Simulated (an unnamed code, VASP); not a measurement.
## C (amorphous carbon): VASP beside the unnamed code

Wanted: the spread between two codes on one cell, functional and k mesh. Of the first pair: The structure shown is the start of the unnamed-code relaxation below; VASP solves that cell, so the two are compared at the walk's first step.

Main program and level: unnamed code; plane waves, with VASP 6.6.1 beside it; revPBE.

### 1. The structure

The cell holds 160 atoms: 160 C. Cell: a = 11.002 Å, b = 11.266 Å, c = 11.181 Å, α = 88.7°, β = 90.3°, γ = 85.9°. As first built, before any earlier steps moved the atoms or strained the cell (in the runner's words): 160 atoms (160 C) placed at random at 2.49 g/cm^3, melted at 5500 K for 10 ps at fixed volume with the LCBOP (Los and Fasolino, Phys. Rev. B 68, 024107 (2003)). Quenched from 5500 K to 700 K at 500 K/ps and fixed volume, held 5 ps.

### 2. The unnamed code: relaxation, revPBE

The unnamed code runs on its default PAW (the set named soft_2) files.

The two programs are compared at the cell with which this relaxation starts, whose forces are those of its first step.

input.yaml reads:

```yaml
crystal:
  lattice:
    - [10.99482, 0.39442, -0.02687]
    - [0.39442, 11.25796, 0.12871]
    - [-0.02687, 0.12871, 11.18016]
  atoms:
    - { symbol: C, position: [0.69902, 0.6327, 0.1905] }
    - { symbol: C, position: [0.82086, 0.07818, 0.80726] }
    - { symbol: C, position: [0.17544, 0.1261, 0.89708] }
    - { symbol: C, position: [0.62093, 0.26778, 0.46602] }
    - { symbol: C, position: [0.17744, 0.24583, 0.68747] }
    - { symbol: C, position: [0.3723, 0.84636, 0.04077] }
    - { symbol: C, position: [0.5885, 0.62301, 0.63386] }
    - { symbol: C, position: [0.23325, 0.74207, 0.26349] }
    - { symbol: C, position: [0.43021, 0.65866, 0.30905] }
    - { symbol: C, position: [0.1681, 0.08122, 0.12777] }
    - { symbol: C, position: [0.46798, 0.59299, 0.67336] }
    - { symbol: C, position: [0.59852, 0.1162, 0.96866] }
    - { symbol: C, position: [0.74268, 0.98241, 0.56169] }
    - { symbol: C, position: [0.62683, 0.7982, 0.49262] }
    - { symbol: C, position: [0.66102, 0.89022, 0.0454] }
    - { symbol: C, position: [0.95018, 0.55416, 0.76053] }
    - { symbol: C, position: [0.95074, 0.0837, 0.56292] }
    - { symbol: C, position: [0.80907, 0.09445, 0.38213] }
    - { symbol: C, position: [0.78633, 0.33658, 0.78926] }
    - { symbol: C, position: [0.12579, 0.44358, 0.57144] }
    - { symbol: C, position: [0.4021, 0.79072, 0.56599] }
    - { symbol: C, position: [0.91261, 0.98338, 0.76684] }
    - { symbol: C, position: [0.47576, 0.7549, 0.98338] }
    - { symbol: C, position: [0.47859, 0.98733, 0.75357] }
    - { symbol: C, position: [0.13717, 0.18373, 0.47417] }
    - { symbol: C, position: [0.50917, 0.35766, 0.01293] }
    - { symbol: C, position: [0.18453, 0.28977, 0.26069] }
    - { symbol: C, position: [0.34046, 0.01019, 0.76395] }
    - { symbol: C, position: [0.55867, 0.29302, 0.12489] }
    - { symbol: C, position: [0.53674, 0.04051, 0.65657] }
[... 124 atom lines left out ...]
    - { symbol: C, position: [0.37811, 0.29937, 0.96798] }
    - { symbol: C, position: [0.6733, 0.35677, 0.85066] }
    - { symbol: C, position: [0.245, 0.83925, 0.0002] }
    - { symbol: C, position: [0.19926, 0.16221, 0.34712] }
    - { symbol: C, position: [0.8047, 0.31118, 0.56821] }
    - { symbol: C, position: [0.2566, 0.96102, 0.67559] }
kpoints:
  mp_grid: { grid: [1, 1, 1] }
hamiltonian:
  xc: revpbe
scf:
  occupations: { method: gaussian, width: 0.05 }
output:
  forces: true
  eigenvalues: true
  stress: true
relax:
  f_tol: 0.05
  max_steps: 70
```

Command:

```bash
$ dft run input.yaml --threads 4 --pin off --max-ram 8192MiB --backend cpu --events-out ev --progress --plain --runs-dir out
```

Numbers of over 12 decimals in the logs are rounded to 6 here.

Log:

```text
Warning: output.stress: scf.convergence.dr2_threshold = 1e-7 eV (the SCF's general default) is looser than the 1.08e-8 eV advised for a printed stress (1e-10 eV for each atom of the cell: 160, of which 108 are counted). What an SCF threshold leaves in a stress goes as its square root, and in the free energy as the threshold itself, and one threshold admits the most on a small cell: [figures from the program's tests c [...]
Engine: dft, aarch64-unknown-linux-gnu
Pseudopotentials: kind: paw
Pseudopotential: C, paw, valence charge 4, recommended cutoff 420 eV (normal), C.paw
Functional definition: revPBE
  parameter kappa = 1.245
  parameter beta = 0.066725
  exchange = pbe_x(kappa = kappa, mu = beta*pi^2/3)
  correlation = pbe_c(beta = beta)
Crystal: 160 atoms, lattice volume = 1381.939 Å³
Basis set: ecut = 420 eV, 27049 PW (Γ), exchange–correlation on 150×160×150 points (8 copies of the dense FFT grid, shifted against one another)
Bands: 480, of which v1, the nominal top of the filled ones, is band 320 counted from 1 (319 counted from 0)
Symmetry: 1 space group operations
Space group: P1 (ITA 1), of the structure as read, at distance tolerance 1.1e-4 Å
k-points: 1
Non-local potential: C, projectors of the file, l = 0: 2, l = 1: 2, l = 2: 1
PAW form: soft (Blöchl's): semilocal exchange-correlation on the pseudo side does not see the compensation charge
PAW frozen core: C, regenerated for the run's functional, and the local potential with it (the file was generated under x = pbe(κ = 0.804, μ = 0.219515), c = pbe(β = 0.066725))
PAW one-centre angular grid: C, 110 points (default); XC on 64 Gauss nodes
Initial density: superposition of atomic densities (neutral atoms: chi_scale 0, normalization atom), corrected by the library's trained network
Initial wavefunctions: pseudopotential atomic-orbital guess
Functional: x = revpbe(κ = 1.245, μ = 0.219515), c = pbe(β = 0.066725)
SCF iter   1: F=—  HF=-40156.512124 eV  |F-HF|=—  |Δ(HF+E_count)|=         —  Δρ=1.36e-2  dr2=4.22e0  ethr=1.77e-3  ⟨swp⟩=5.0  Hψ=1930  notcnv=0  defer=123
preconditioner: auto → Resta (q_TF=auto, 2.400 Å⁻¹)  ε∞=4.3  [insulator: Δε(μ)=0.255 eV  Ē_g=13.864 eV  σ=0.050 eV  W_gap=1.00  n_scr=326 (ndim 8)  ℏωp=25.3 eV  f_vac=0.015  D(μ)=0.07/eV (n_scr^D=0)  ε∞_Penn≈4.3]
SCF iter   2: F=—  HF=-40156.192193 eV  |F-HF|=—  |Δ(HF+E_count)|=   3.20e-1  Δρ=8.91e-3  dr2=2.93e0  ethr=6.59e-4  ⟨swp⟩=2.0  Hψ=563  notcnv=0  defer=148
SCF iter   3: F=—  HF=-40156.061995 eV  |F-HF|=—  |Δ(HF+E_count)|=   1.30e-1  Δρ=5.69e-3  dr2=1.04e0  ethr=4.58e-4  ⟨swp⟩=2.0  Hψ=387  notcnv=0  defer=148
SCF iter   4: F=—  HF=-40156.018944 eV  |F-HF|=—  |Δ(HF+E_count)|=   4.31e-2  Δρ=3.03e-3  dr2=1.90e-1  ethr=1.62e-4  ⟨swp⟩=2.0  Hψ=349  notcnv=0  defer=148
SCF iter   5: F=—  HF=-40156.010977 eV  |F-HF|=—  |Δ(HF+E_count)|=   7.97e-3  Δρ=1.36e-3  dr2=6.61e-2  ethr=2.96e-5  ⟨swp⟩=2.0  Hψ=544  notcnv=0  defer=148
SCF iter   6: F=—  HF=-40156.009778 eV  |F-HF|=—  |Δ(HF+E_count)|=   1.20e-3  Δρ=4.92e-4  dr2=4.45e-3  ethr=1.03e-5  ⟨swp⟩=2.0  Hψ=354  notcnv=0  defer=148
SCF iter   7: F=—  HF=-40156.009164 eV  |F-HF|=—  |Δ(HF+E_count)|=   6.14e-4  Δρ=3.07e-4  dr2=1.84e-3  ethr=6.96e-7  ⟨swp⟩=2.0  Hψ=735  notcnv=0  defer=148
SCF iter   8: F=—  HF=-40156.009991 eV  |F-HF|=—  |Δ(HF+E_count)|=   8.26e-4  Δρ=1.89e-4  dr2=1.20e-3  ethr=2.87e-7  ⟨swp⟩=3.0  Hψ=666  notcnv=0  defer=148
SCF iter   9: F=—  HF=-40156.010262 eV  |F-HF|=—  |Δ(HF+E_count)|=   2.71e-4  Δρ=7.43e-5  dr2=1.38e-4  ethr=1.88e-7  ⟨swp⟩=3.0  Hψ=590  notcnv=0  defer=148
SCF iter  10: F=-40156.010360 eV  HF=-40156.010335 eV  |F-HF|=2.51e-5  |Δ(HF+E_count)|=   7.30e-5  Δρ=3.68e-5  dr2=2.43e-5  ethr=9.77e-9  ⟨swp⟩=16.0  Hψ=2963  notcnv=0
SCF 1 converged in 10 iterations: F = -40156.010360 eV  dr2 = 2.43e-5
  greatest PAW one-centre occupation: 0.687 electrons in one spin orbital (limit 2), on the C atom at site 147 (counted from 0), in its partial waves of l = 0
[...]
- { symbol: C, position: [0.600570, 0.990339, 0.956420] }
    - { symbol: C, position: [0.867916, 0.760005, 0.073745] }
    - { symbol: C, position: [0.295101, 0.118026, 0.140102] }
    - { symbol: C, position: [0.911523, 0.630576, 0.067185] }
    - { symbol: C, position: [0.510437, 0.550550, 0.340010] }
    - { symbol: C, position: [0.269054, 0.606822, 0.021994] }
    - { symbol: C, position: [0.309569, 0.102575, 0.857888] }
    - { symbol: C, position: [0.501951, 0.774617, 0.469521] }
    - { symbol: C, position: [0.102692, 0.095745, 0.00744668] }
    - { symbol: C, position: [0.901572, 0.397852, 0.068491] }
    - { symbol: C, position: [0.343684, 0.142296, 0.517523] }
    - { symbol: C, position: [0.041343, 0.721214, 0.650040] }
    - { symbol: C, position: [0.211436, 0.817204, 0.873802] }
    - { symbol: C, position: [0.483102, 0.774046, 0.332781] }
    - { symbol: C, position: [0.288397, 0.606069, 0.889932] }
    - { symbol: C, position: [0.920900, 0.612159, 0.442158] }
    - { symbol: C, position: [0.052247, 0.306009, 0.207789] }
    - { symbol: C, position: [0.777848, 0.184773, 0.092307] }
    - { symbol: C, position: [0.258469, 0.711025, 0.822392] }
    - { symbol: C, position: [0.129796, 0.085432, 0.250647] }
    - { symbol: C, position: [0.125305, 0.961292, 0.710617] }
    - { symbol: C, position: [0.207219, 0.434406, 0.796076] }
    - { symbol: C, position: [0.037462, 0.559571, 0.249640] }
    - { symbol: C, position: [0.225341, 0.726608, 0.396548] }
[...]
- { symbol: C, position: [0.902869, 0.775073, 0.826833] }
    - { symbol: C, position: [0.017196, 0.046674, 0.305134] }
    - { symbol: C, position: [0.373502, 0.295571, 0.970009] }
    - { symbol: C, position: [0.673948, 0.355212, 0.851160] }
    - { symbol: C, position: [0.247805, 0.836669, -0.000804062] }
    - { symbol: C, position: [0.197881, 0.164130, 0.347180] }
    - { symbol: C, position: [0.803683, 0.308332, 0.569339] }
    - { symbol: C, position: [0.258501, 0.959181, 0.674886] }
```

Run time: 4 min. Hardware: 4 threads of Arm Neoverse V1, shared host; peak memory 2 GiB.

### 3. VASP: single point, revPBE, start cell, pair 1

The same cell, functional, mesh and smearing now go to VASP, with its own data sets.

Lines of VASP's logs that name or quote its potential files are left out.

INCAR reads:

```
SYSTEM = C
PREC = Accurate
ENCUT = 520
EDIFF = 1E-06
NELM = 120
ISMEAR = 0
SIGMA = 0.05
LREAL = Auto
ALGO = Normal
GGA = RE
NBANDS = 432
LORBIT = 11
LWAVE = .FALSE.
LCHARG = .FALSE.
ISIF = 2
LASPH = .TRUE.
GGA_COMPAT = .FALSE.
EFERMI = MIDGAP
```

POSCAR reads:

```
C
1.0
   10.9948200000      0.3944200000     -0.0268700000
    0.3944200000     11.2579600000      0.1287100000
   -0.0268700000      0.1287100000     11.1801600000
C
160
Direct
    0.6990174077      0.6326966857      0.1905024800
    0.8208643565      0.0781786634      0.8072598469
    0.1754433267      0.1261008780      0.8970787286
    0.6209292974      0.2677759703      0.4660236459
    0.1774392444      0.2458287398      0.6874702308
    0.3723001602      0.8463620764      0.0407658247
    0.5884957496      0.6230082306      0.6338572517
    0.2332455542      0.7420695709      0.2634895684
    0.4302131766      0.6586573415      0.3090460281
    0.1680972435      0.0812184540      0.1277676836
    0.4679845873      0.5929892805      0.6733580821
    0.5985179211      0.1161983947      0.9686557510
    0.7426778190      0.9824140079      0.5616922518
    0.6268326634      0.7981960424      0.4926232881
    0.6610203880      0.8902178438      0.0454002160
    0.9501803988      0.5541627892      0.7605262407
    0.9507398991      0.0836968063      0.5629234076
    0.8090733039      0.0944488393      0.3821307825
    0.7863297988      0.3365770234      0.7892559546
    0.1257862025      0.4435827995      0.5714396156
    0.4021015059      0.7907165123      0.5659875480
    0.9126061389      0.9833797957      0.7668361556
    0.4757580438      0.7549041718      0.9833776889
    0.4785912953      0.9873317621      0.7535742133
    0.1371712153      0.1837336460      0.4741736642
    0.5091742887      0.3576587052      0.0129289081
    0.1845334564      0.2897738879      0.2606905104
    0.3404611593      0.0101872664      0.7639458638
    0.5586707213      0.2930170671      0.1248906327
    0.5367402856      0.0405128767      0.6565655410
[... 124 atom lines left out ...]
    0.3781082914      0.2993684752      0.9679761339
    0.6733023645      0.3567740635      0.8506560948
    0.2449961406      0.8392499678      0.0002024285
    0.1992619393      0.1622078129      0.3471217228
    0.8046999700      0.3111821350      0.5682092238
    0.2566033110      0.9610209452      0.6755897881
```

KPOINTS reads:

```
Automatic mesh
0
Gamma
1 1 1
0 0 0
```

PAW data sets: C (PBE family, release 64).

Command:

```bash
$ export OMP_NUM_THREADS=3
$ mpirun -np 1 vasp_gam
```

Log:

```text
[banner, memory and clock lines left out]
running    1 mpi-ranks, on    1 nodes
[...]
Offloading initialized ...    1 GPUs detected
[...]
|                                                                             |
|               ----> ADVICE to this user running VASP <----                  |
|                                                                             |
|     You enforced a specific xc type in the INCAR file but a different       |
|     [... a line on the potential file left out ...]
|     I HOPE YOU KNOW WHAT YOU ARE DOING!                                     |
|                                                                             |

 LDA part: xc-table for (Slater+PW92), standard interpolation
 POSCAR, INCAR and KPOINTS ok, starting setup
[...]
entering main loop
       N       E                     dE             d eps       ncg     rms          rms(c)
DAV:   1     0.441713334612E+04    0.44171E+04   -0.37096E+05   864   0.147E+03
DAV:   2    -0.886843785984E+03   -0.53040E+04   -0.49867E+04  1088   0.334E+02
DAV:   3    -0.131776421445E+04   -0.43092E+03   -0.41469E+03  1048   0.923E+01
DAV:   4    -0.133043664757E+04   -0.12672E+02   -0.12534E+02  1016   0.169E+01
[...]
DAV:  18    -0.127320193272E+04   -0.14815E-04   -0.19827E-05   968   0.727E-03    0.615E-03
DAV:  19    -0.127320193732E+04   -0.46009E-05   -0.75001E-06  1000   0.434E-03    0.269E-03
DAV:  20    -0.127320193808E+04   -0.76531E-06   -0.12703E-06   600   0.195E-03
   1 F= -.12732019E+04 E0= -.12732016E+04  d E =-.648179E-03
```

Hardware: 1 × NVIDIA H100 80GB HBM3 (shared with other runs) with 1 MPI rank × 3 threads of AMD EPYC 7R13 (Zen 3), shared host.

From OUTCAR (step 3):

```text
  FREE ENERGIE OF THE ION-ELECTRON SYSTEM (eV)
  ---------------------------------------------------
  free  energy   TOTEN  =     -1273.2019380816 eV

  energy  without entropy=    -1273.2012899024  energy(sigma->0) =    -1273.20161399
```

The run ends at a pressure of -14.29 GPa, with forces up to 0.86 eV/Å.

### 4. Comparison

Known differences besides the potentials themselves: the cutoff is 420 eV in the unnamed code and 520 eV in VASP (PREC = Accurate, projectors in real space); the unnamed code makes its cores anew for this functional, VASP keeps those of its PBE data sets. Total energies have different zeros and are not compared.

Forces on 8 of the 160 atoms, those with the largest forces and the largest differences (eV/Å; atoms numbered as in POSCAR):

| atom | unnamed code x, y, z | VASP x, y, z |
| --- | --- | --- |
| C1 | 0.310, -0.800, -0.256 | 0.307, -0.769, -0.243 |
| C2 | 0.635, 0.186, -0.516 | 0.611, 0.184, -0.504 |
| C25 | 0.369, -0.025, 0.630 | 0.341, -0.024, 0.581 |
| C83 | -0.295, 0.003, -0.732 | -0.274, 0.011, -0.681 |
| C94 | 0.382, -0.553, 0.391 | 0.374, -0.527, 0.365 |
| C95 | 0.411, 0.002, 0.585 | 0.389, -0.001, 0.554 |
| C104 | -0.293, -0.581, -0.331 | -0.291, -0.566, -0.318 |
| C117 | 0.435, -0.468, -0.042 | 0.406, -0.432, -0.034 |

The forces differ by 16 meV/Å r.m.s., which is 6.7 % of the r.m.s. force of 0.234 eV/Å (both taken over all components).

### 5. The unnamed code: relaxation, revPBE

This run makes the geometry at which the two programs are then compared.

The structure compared here is the end of the unnamed-code relaxation.

This is the run of step 2 again, met here at its other cell.

### 6. VASP: single point, revPBE, relaxed atoms in a fixed cell, pair 2

The same cell, functional, mesh and smearing now go to VASP, with its own data sets.

Edit INCAR of step 3 so:

```diff
@@ -2,3 +2,3 @@
 PREC = Accurate
-ENCUT = 520
+ENCUT = 600
 EDIFF = 1E-06
```

POSCAR reads:

```
C
1.0
   10.9948200000      0.3944200000     -0.0268700000
    0.3944200000     11.2579600000      0.1287100000
   -0.0268700000      0.1287100000     11.1801600000
C
160
Direct
    0.7018800000      0.6215900000      0.1890000000
    0.8300200000      0.0773500000      0.7989900000
    0.1754600000      0.1289000000      0.8947600000
    0.6196700000      0.2662300000      0.4661000000
    0.1756900000      0.2480800000      0.6866900000
    0.3731200000      0.8488600000      0.0410200000
    0.5843500000      0.6269300000      0.6384200000
    0.2349900000      0.7389600000      0.2650500000
    0.4363400000      0.6594800000      0.3063800000
    0.1654700000      0.0853700000      0.1273100000
    0.4644800000      0.5945200000      0.6757400000
    0.5990600000      0.1199800000      0.9690500000
    0.7427400000      0.9799100000      0.5616600000
    0.6252900000      0.7953900000      0.4976800000
    0.6647800000      0.8939000000      0.0418900000
    0.9479000000      0.5532500000      0.7604900000
    0.9517700000      0.0819900000      0.5607900000
    0.8101800000      0.0908100000      0.3820000000
    0.7853000000      0.3334700000      0.7901200000
    0.1214700000      0.4444000000      0.5742400000
    0.3981900000      0.7858000000      0.5627200000
    0.9171800000      0.9807100000      0.7597500000
    0.4797100000      0.7602200000      0.9841900000
    0.4801700000      0.9917800000      0.7524800000
    0.1362600000      0.1852400000      0.4748700000
    0.5137500000      0.3548700000      0.0152500000
    0.1830800000      0.2908600000      0.2606400000
    0.3418400000      0.0124300000      0.7613300000
    0.5606900000      0.2934200000      0.1270400000
    0.5373300000      0.0446600000      0.6561900000
[... 124 atom lines left out ...]
    0.3735000000      0.2955700000      0.9700100000
    0.6739500000      0.3552100000      0.8511600000
    0.2478100000      0.8366700000      0.9992000000
    0.1978800000      0.1641300000      0.3471800000
    0.8036800000      0.3083300000      0.5693400000
    0.2585000000      0.9591800000      0.6748900000
```

KPOINTS is that of step 3.

Log:

```text
[banner, memory and clock lines left out]
running    1 mpi-ranks, on    1 nodes
[...]
Offloading initialized ...    1 GPUs detected
[...]
[... a notice as in an earlier step ...]

 LDA part: xc-table for (Slater+PW92), standard interpolation
 POSCAR, INCAR and KPOINTS ok, starting setup
[...]
entering main loop
       N       E                     dE             d eps       ncg     rms          rms(c)
DAV:   1     0.476564550834E+04    0.47656E+04   -0.40414E+05   872   0.166E+03
DAV:   2    -0.865087482620E+03   -0.56307E+04   -0.52807E+04  1096   0.350E+02
DAV:   3    -0.132138354211E+04   -0.45630E+03   -0.44043E+03  1024   0.969E+01
DAV:   4    -0.133555637004E+04   -0.14173E+02   -0.14034E+02  1024   0.179E+01
[...]
DAV:  19    -0.127439181674E+04   -0.10518E-04   -0.14612E-05   984   0.613E-03    0.445E-03
DAV:  20    -0.127439181961E+04   -0.28755E-05   -0.48866E-06   856   0.348E-03    0.171E-03
DAV:  21    -0.127439182006E+04   -0.44760E-06   -0.57997E-07   528   0.139E-03
   1 F= -.12743918E+04 E0= -.12743909E+04  d E =-.180971E-02
```

OUTCAR, selected parts (step 6):

```text
  FREE ENERGIE OF THE ION-ELECTRON SYSTEM (eV)
  ---------------------------------------------------
  free  energy   TOTEN  =     -1274.3918200624 eV

  energy  without entropy=    -1274.3900103550  energy(sigma->0) =    -1274.39091521
```

The run ends at a pressure of -11.09 GPa, with forces up to 0.073 eV/Å.

### 7. Side by side

What differs besides the data sets and the points named for the pairs above, as far as they apply: the cutoff is 420 eV in the unnamed code and 600 eV in VASP (PREC = Accurate, projectors in real space). Total energies have different zeros and are not compared.

The two programs side by side:

| quantity | unnamed code | VASP | difference |
| --- | --- | --- | --- |
| pressure (GPa) | -10.98 | -11.09 | +0.11 |
| gap on the k mesh (eV) | 0.186 | 0.186 | 0.000 |

The largest component of a force difference here is 57 meV/Å. A gap on the mesh is an upper bound, since the band edges may lie between its points.

### 8. What came out

```
r.m.s. force difference (single point, revPBE, start cell, pair 1)                    : 6.7 % of the r.m.s. force
r.m.s. force difference (single point, revPBE, relaxed atoms in a fixed cell, pair 2) : 17 meV/Å
```

The r.m.s. force difference is 6.7 % of the r.m.s. force (single point, revPBE, start cell, pair 1), beyond the 3 % picked in this series as the mark of a large difference. What causes the difference of the single point, revPBE, start cell, pair 1 pair stays open here. What causes the difference of the single point, revPBE, relaxed atoms in a fixed cell, pair 2 pair stays open here. Such differences can come from data sets, numerical settings and the points named under the comparisons, not from the functional's error against experiment.

[Lines on the potential files, build, host, timing and source positions are cut from VASP's logs without a mark.]

[Logs are printed without paths, hosts, clocks, repeated set-up lines and the standing remarks that a program may print on its own settings, such as how far it seeks lower states.]

[Hosts, paths, dates, database ids (printed as entryN), source tags and the programs' standing remarks are cut or masked in the printed files.]

[VASP runs that did not converge can be left out without a line of their own.]
